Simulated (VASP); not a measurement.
# YSn3 (Fm-3m) in VASP: single point with PBEsol

Aim: the single point of YSn3 with PBEsol.

All numbers are computed with VASP 6.6.1; they aren't measurements. Logs are shortened: lines on timing, memory, paths and dates and some standing lists are left out, and cuts for length are marked.

**1. The cell of the first run**

The structure is cubic, space group Fm-3m (No. 225). The conventional cell has a = 7.642 Å, b = 7.642 Å, c = 7.642 Å, α = 90.00°, β = 90.00°, γ = 90.00°. Y (site symmetry m-3m) has 14 Sn at 3.31 to 3.82 Å within 4.4 Å. Within 4.4 Å of Sn (site symmetry m-3m) lie 8 Sn at 3.31 Å and 6 Y at 3.82 Å. Sn (site symmetry -43m) has 4 Y at 3.31 Å and 10 Sn at 3.31 to 3.82 Å within 4.4 Å.

**2. Single point, PBEsol**

The input, INCAR:

```
PREC     = Accurate       # precision mode
ENCUT    = 520            # plane-wave cutoff, eV
EDIFF    = 1E-6           # SCF threshold, eV
ISMEAR   = 1              # smearing method
SIGMA    = 0.15           # smearing width, eV
LREAL    = False          # projectors in reciprocal space
LASPH    = True           # aspherical terms in the spheres
NELM     = 100            # most SCF steps
ALGO     = Normal         # electronic algorithm
ISIF     = 2              # what is computed and relaxed
LWAVE    = False          # write WAVECAR
LCHARG   = False          # write CHGCAR
GGA      = PS             # functional
NBANDS   = 34             # bands
```

The input, KPOINTS:

```
regular mesh
0
Gamma
  5 5 5
```

The input, POSCAR:

```
YSn3
1.0
    0.0000000000      3.8207880000      3.8207880000
    3.8207880000      0.0000000000      3.8207880000
    3.8207880000      3.8207880000      0.0000000000
Y Sn
1 3
Direct
    0.0000000000      0.0000000000      0.0000000000
    0.5000000000      0.5000000000      0.5000000000
    0.2500000000      0.2500000000      0.2500000000
    0.7500000000      0.7500000000      0.7500000000
```

Potentials or basis: VASP PAW PBE potentials, release 64 (Y_sv, Sn_d).

Run with:

```bash
$ cat potpaw_PBE.64/Y_sv/POTCAR potpaw_PBE.64/Sn_d/POTCAR > POTCAR
$ mpirun -np 1 vasp_std > vasp.out
```

OUTCAR:

```text
PREC = Accurate
   ENCUT = 520
   EDIFF = 1E-6
   ISMEAR = 1
   LREAL = False
   LASPH = True
   NELM = 100
   ISIF = 2
   GGA = PS

 ion  position               nearest neighbor table
   1  0.000  0.000  0.000-   4 3.31   4 3.31   4 3.31   3 3.31   3 3.31   3 3.31   4 3.31   3 3.31
                             2 3.82   2 3.82   2 3.82   2 3.82   2 3.82   2 3.82
   2  0.500  0.500  0.500-   3 3.31   3 3.31   3 3.31   4 3.31   4 3.31   4 3.31   4 3.31   3 3.31
                             1 3.82   1 3.82   1 3.82   1 3.82   1 3.82   1 3.82
   3  0.250  0.250  0.250-   1 3.31   1 3.31   1 3.31   2 3.31   2 3.31   2 3.31   2 3.31   1 3.31

   4  0.750  0.750  0.750-   2 3.31   2 3.31   2 3.31   1 3.31   1 3.31   1 3.31   2 3.31   1 3.31

  LATTYP: Found a face centered cubic cell.
 ALAT       =     7.6415760000

  Lattice vectors:

 A1 = (   0.0000000000,   3.8207880000,   3.8207880000)
 A2 = (   3.8207880000,   0.0000000000,   3.8207880000)
 A3 = (   3.8207880000,   3.8207880000,   0.0000000000)

Analysis of symmetry for initial positions (statically):
=====================================================================
 Subroutine PRICEL returns:
 Original cell was already a primitive cell.

 Routine SETGRP: Setting up the symmetry group for a
 face centered cubic supercell.

 Subroutine GETGRP returns: Found 48 space group operations
 (whereof 48 operations were pure point group operations)
 out of a pool of 48 trial point group operations.

The static configuration has the point symmetry O_h .

Analysis of symmetry for dynamics (positions and initial velocities):
=====================================================================
 Subroutine PRICEL returns:
 Original cell was already a primitive cell.

 Routine SETGRP: Setting up the symmetry group for a
 face centered cubic supercell.

 Subroutine GETGRP returns: Found 48 space group operations
 (whereof 48 operations were pure point group operations)
 out of a pool of 48 trial point group operations.

The dynamic configuration has the point symmetry O_h .

 Subroutine INISYM returns: Found 48 space group operations
 (whereof 48 operations are pure point group operations),
 and found     1 'primitive' translations

----------------------------------------------------------------------------------------

                                     Primitive cell

[... 77 lines left out ...]
   ENCUT  =  520.0 eV  38.22 Ry    6.18 a.u.  10.05 10.05 10.05*2*pi/ulx,y,z
   NELM   =    100;   NELMIN=  2; NELMDL= -5     # of ELM steps
   EDIFF  = 0.1E-05   stopping-criterion for ELM
   LREAL  =      F    real-space projection
   EDIFFG = 0.1E-04   stopping-criterion for IOM
   NSW    =      0    number of steps for IOM
   IBRION =     -1    ionic relax: 0-MD 1-quasi-New 2-CG
   NFREE  =      0    steps in history (QN), initial steepest desc. (CG)
   ISIF   =      2    stress and relaxation
   ISYM   =      2    0-nonsym 1-usesym 2-fastsym
   POTIM  = 0.5000    time-step for ionic-motion
   TEBEG  =    0.0;   TEEND  =   0.0 temperature during run
   PSTRESS=    0.0 pullay stress
   NELECT =      53.0000    total number of electrons
   NUPDOWN=      -1.0000    fix difference up-down
   EMIN   =  10.00;   EMAX   =-10.00  energy-range for DOS
   EFERMI =   0.00;   METHOD = LEGACY
   ISMEAR =     1;   SIGMA  =   0.15  broadening in eV -4-tet -1-fermi 0-gaus
   EFERMI_NEDOS =   21; number of points for ismear=-14 and -15
   IALGO  =     38    algorithm
   IMIX   =      4    mixing-type and parameters
     AMIX     =   0.40;   BMIX     =  1.00
     AMIX_MAG =   1.60;   BMIX_MAG =  1.00
  volume/ion in A,a.u.               =      27.89       188.20
  Fermi-wavevector in a.u.,A,eV,Ry     =   1.277430  2.413993 22.202367  1.631828
  Thomas-Fermi vector in A             =   2.410030
   LORBIT       =      0    0 simple, 1 ext, 2 COOP (PROOUT), +10 PAW based schemes
   GGA     = PS    functional components
   LHFCALC =     F    Hartree Fock is set to
   AEXX    =    0.0000 exact exchange contribution
   IVDW    =     0    specifies the selected vdW correction
   LEPSILON=     F    determine dielectric tensor
   LRPA    =     F    only Hartree local field effects (RPA)
 non-spin polarized calculation
 Methfessel and Paxton  Order N= 1 SIGMA  =   0.15
  energy-cutoff  :      520.00
  volume of cell :      111.55
 maximum number of plane-waves:      3010
   NGX = 21   NGY = 21   NGZ = 21

 number of electron      52.9999971 magnetization

 Free energy of the ion-electron system (eV)
  ---------------------------------------------------
  ext. energy  EPLUGINS =         0.00000000
  ---------------------------------------------------
  free energy    TOTEN  =       -20.48338748 eV

  energy without entropy =      -20.47597736  energy(sigma->0) =      -20.48091744

 E-fermi :   6.9127     XC(G=0): -10.3297

 val. band max:        6.8500474355   @ k =  -0.4000   0.4000   0.0000
 cond. band min:       6.9649724258   @ k =   0.4000   0.2000   0.0000
 fundamental gap:      0.1149249903
 Fermi energy:         6.9127102582

 k-point     1 :       0.0000    0.0000    0.0000
  band No.  band energies     occupation
      1     -36.4026      2.00000
      2     -16.4180      2.00000
      3     -16.4180      2.00000
      4     -16.4180      2.00000
      5     -14.5437      2.00000
      6     -14.5437      2.00000
[... 359 lines left out ...]
     33      10.5665      0.00000
     34      10.9274      0.00000

------------------------ aborting loop because EDIFF is reached ----------------------------------------

  FORCE on cell =-STRESS in cart. coord.  units (eV):
  Direction    XX          YY          ZZ          XY          YZ          ZX
  --------------------------------------------------------------------------------------
  -------------------------------------------------------------------------------------
  Total       -1.6985557     -1.6985557     -1.6985557      0.0000000      0.0000000      0.0000000
  in kB      -24.3950411    -24.3950411    -24.3950411      0.0000000      0.0000000      0.0000000
  external PRESSURE =     -24.3950411 kB  Pullay stress =       0.0000000 kB

 VOLUME and BASIS-vectors are now :
 -----------------------------------------------------------------------------
  energy-cutoff  :      520.00
  volume of cell :      111.55
      direct lattice vectors                 reciprocal lattice vectors
     0.000000000  3.820788000  3.820788000    -0.130863058  0.130863058  0.130863058
     3.820788000  0.000000000  3.820788000     0.130863058 -0.130863058  0.130863058
     3.820788000  3.820788000  0.000000000     0.130863058  0.130863058 -0.130863058

 POSITION                                       TOTAL-FORCE (eV/Angst)
 -----------------------------------------------------------------------------------
      0.00000      0.00000      0.00000        -0.000000      0.000000      0.000000
      3.82079      3.82079      3.82079        -0.000000      0.000000      0.000000
      1.91039      1.91039      1.91039        -0.000000     -0.000000      0.000000
      5.73118      5.73118      5.73118         0.000000     -0.000000     -0.000000
 -----------------------------------------------------------------------------------
    total drift:                               -0.000000     -0.000000      0.000000

  FREE ENERGIE OF THE ION-ELECTRON SYSTEM (eV)
  ---------------------------------------------------
  free  energy   TOTEN  =       -20.4833874758 eV

  energy  without entropy=      -20.4759773572  energy(sigma->0) =      -20.48091744
```

OSZICAR:

```text
N       E                     dE             d eps       ncg     rms          rms(c)
DAV:   1     0.506355927582E+03    0.50636E+03   -0.26216E+04   680   0.225E+03
DAV:   2     0.443829756291E+02   -0.46197E+03   -0.45359E+03   680   0.547E+02
DAV:   3    -0.177432694699E+02   -0.62126E+02   -0.61265E+02   800   0.181E+02
DAV:   4    -0.210648040521E+02   -0.33215E+01   -0.32848E+01   966   0.404E+01
DAV:   5    -0.211925978994E+02   -0.12779E+00   -0.12767E+00  1032   0.649E+00    0.189E+01
DAV:   6    -0.205212556903E+02    0.67134E+00   -0.11274E+00   956   0.105E+01    0.130E+01
DAV:   7    -0.205165891243E+02    0.46666E-02   -0.12839E+00   910   0.844E+00    0.431E+00
DAV:   8    -0.205092691879E+02    0.73199E-02   -0.64227E-01   778   0.461E+00    0.949E-01
DAV:   9    -0.204847626652E+02    0.24507E-01   -0.16682E-01   842   0.258E+00    0.322E-01
DAV:  10    -0.204832778696E+02    0.14848E-02   -0.14774E-02   780   0.829E-01    0.491E-01
DAV:  11    -0.204834020191E+02   -0.12415E-03   -0.16988E-03   936   0.237E-01    0.167E-01
DAV:  12    -0.204833858956E+02    0.16124E-04   -0.13746E-04   856   0.114E-01    0.262E-02
DAV:  13    -0.204833893071E+02   -0.34115E-05   -0.12415E-05   932   0.342E-02    0.435E-02
DAV:  14    -0.204833880880E+02    0.12191E-05   -0.28030E-06   670   0.144E-02    0.666E-03
DAV:  15    -0.204833874758E+02    0.61222E-06   -0.56858E-07   390   0.680E-03
   1 F= -.20483387E+02 E0= -.20480917E+02  d E =-.741012E-02
```

Wall time 43 s (1 thread of AMD EPYC 7R13, shared host); peak memory 0.23 GiB.

What came out:

- Free energy: -20.4834 eV
- Pressure: -2.4 GPa
- Band gap on the k mesh: zero (an odd number of electrons rules out a gap without spin polarisation)

Levels at points of the mesh, in eV from the Fermi level:
| k point | band 25 | band 26 | band 27 | band 28 | band 29 | band 30 |
| --- | --- | --- | --- | --- | --- | --- |
| (0.00, 0.00, 0.00) | -2.54 | -1.11 | -1.11 | -1.11 | 0.64 | 0.64 |

Caveat: the PAW data sets were made with another functional, which shifts forces and pressure a little; spin-orbit coupling is left out, which moves the levels of the heavy elements.

The gap in the log of VASP goes by the Fermi energy; the results here count the filled bands.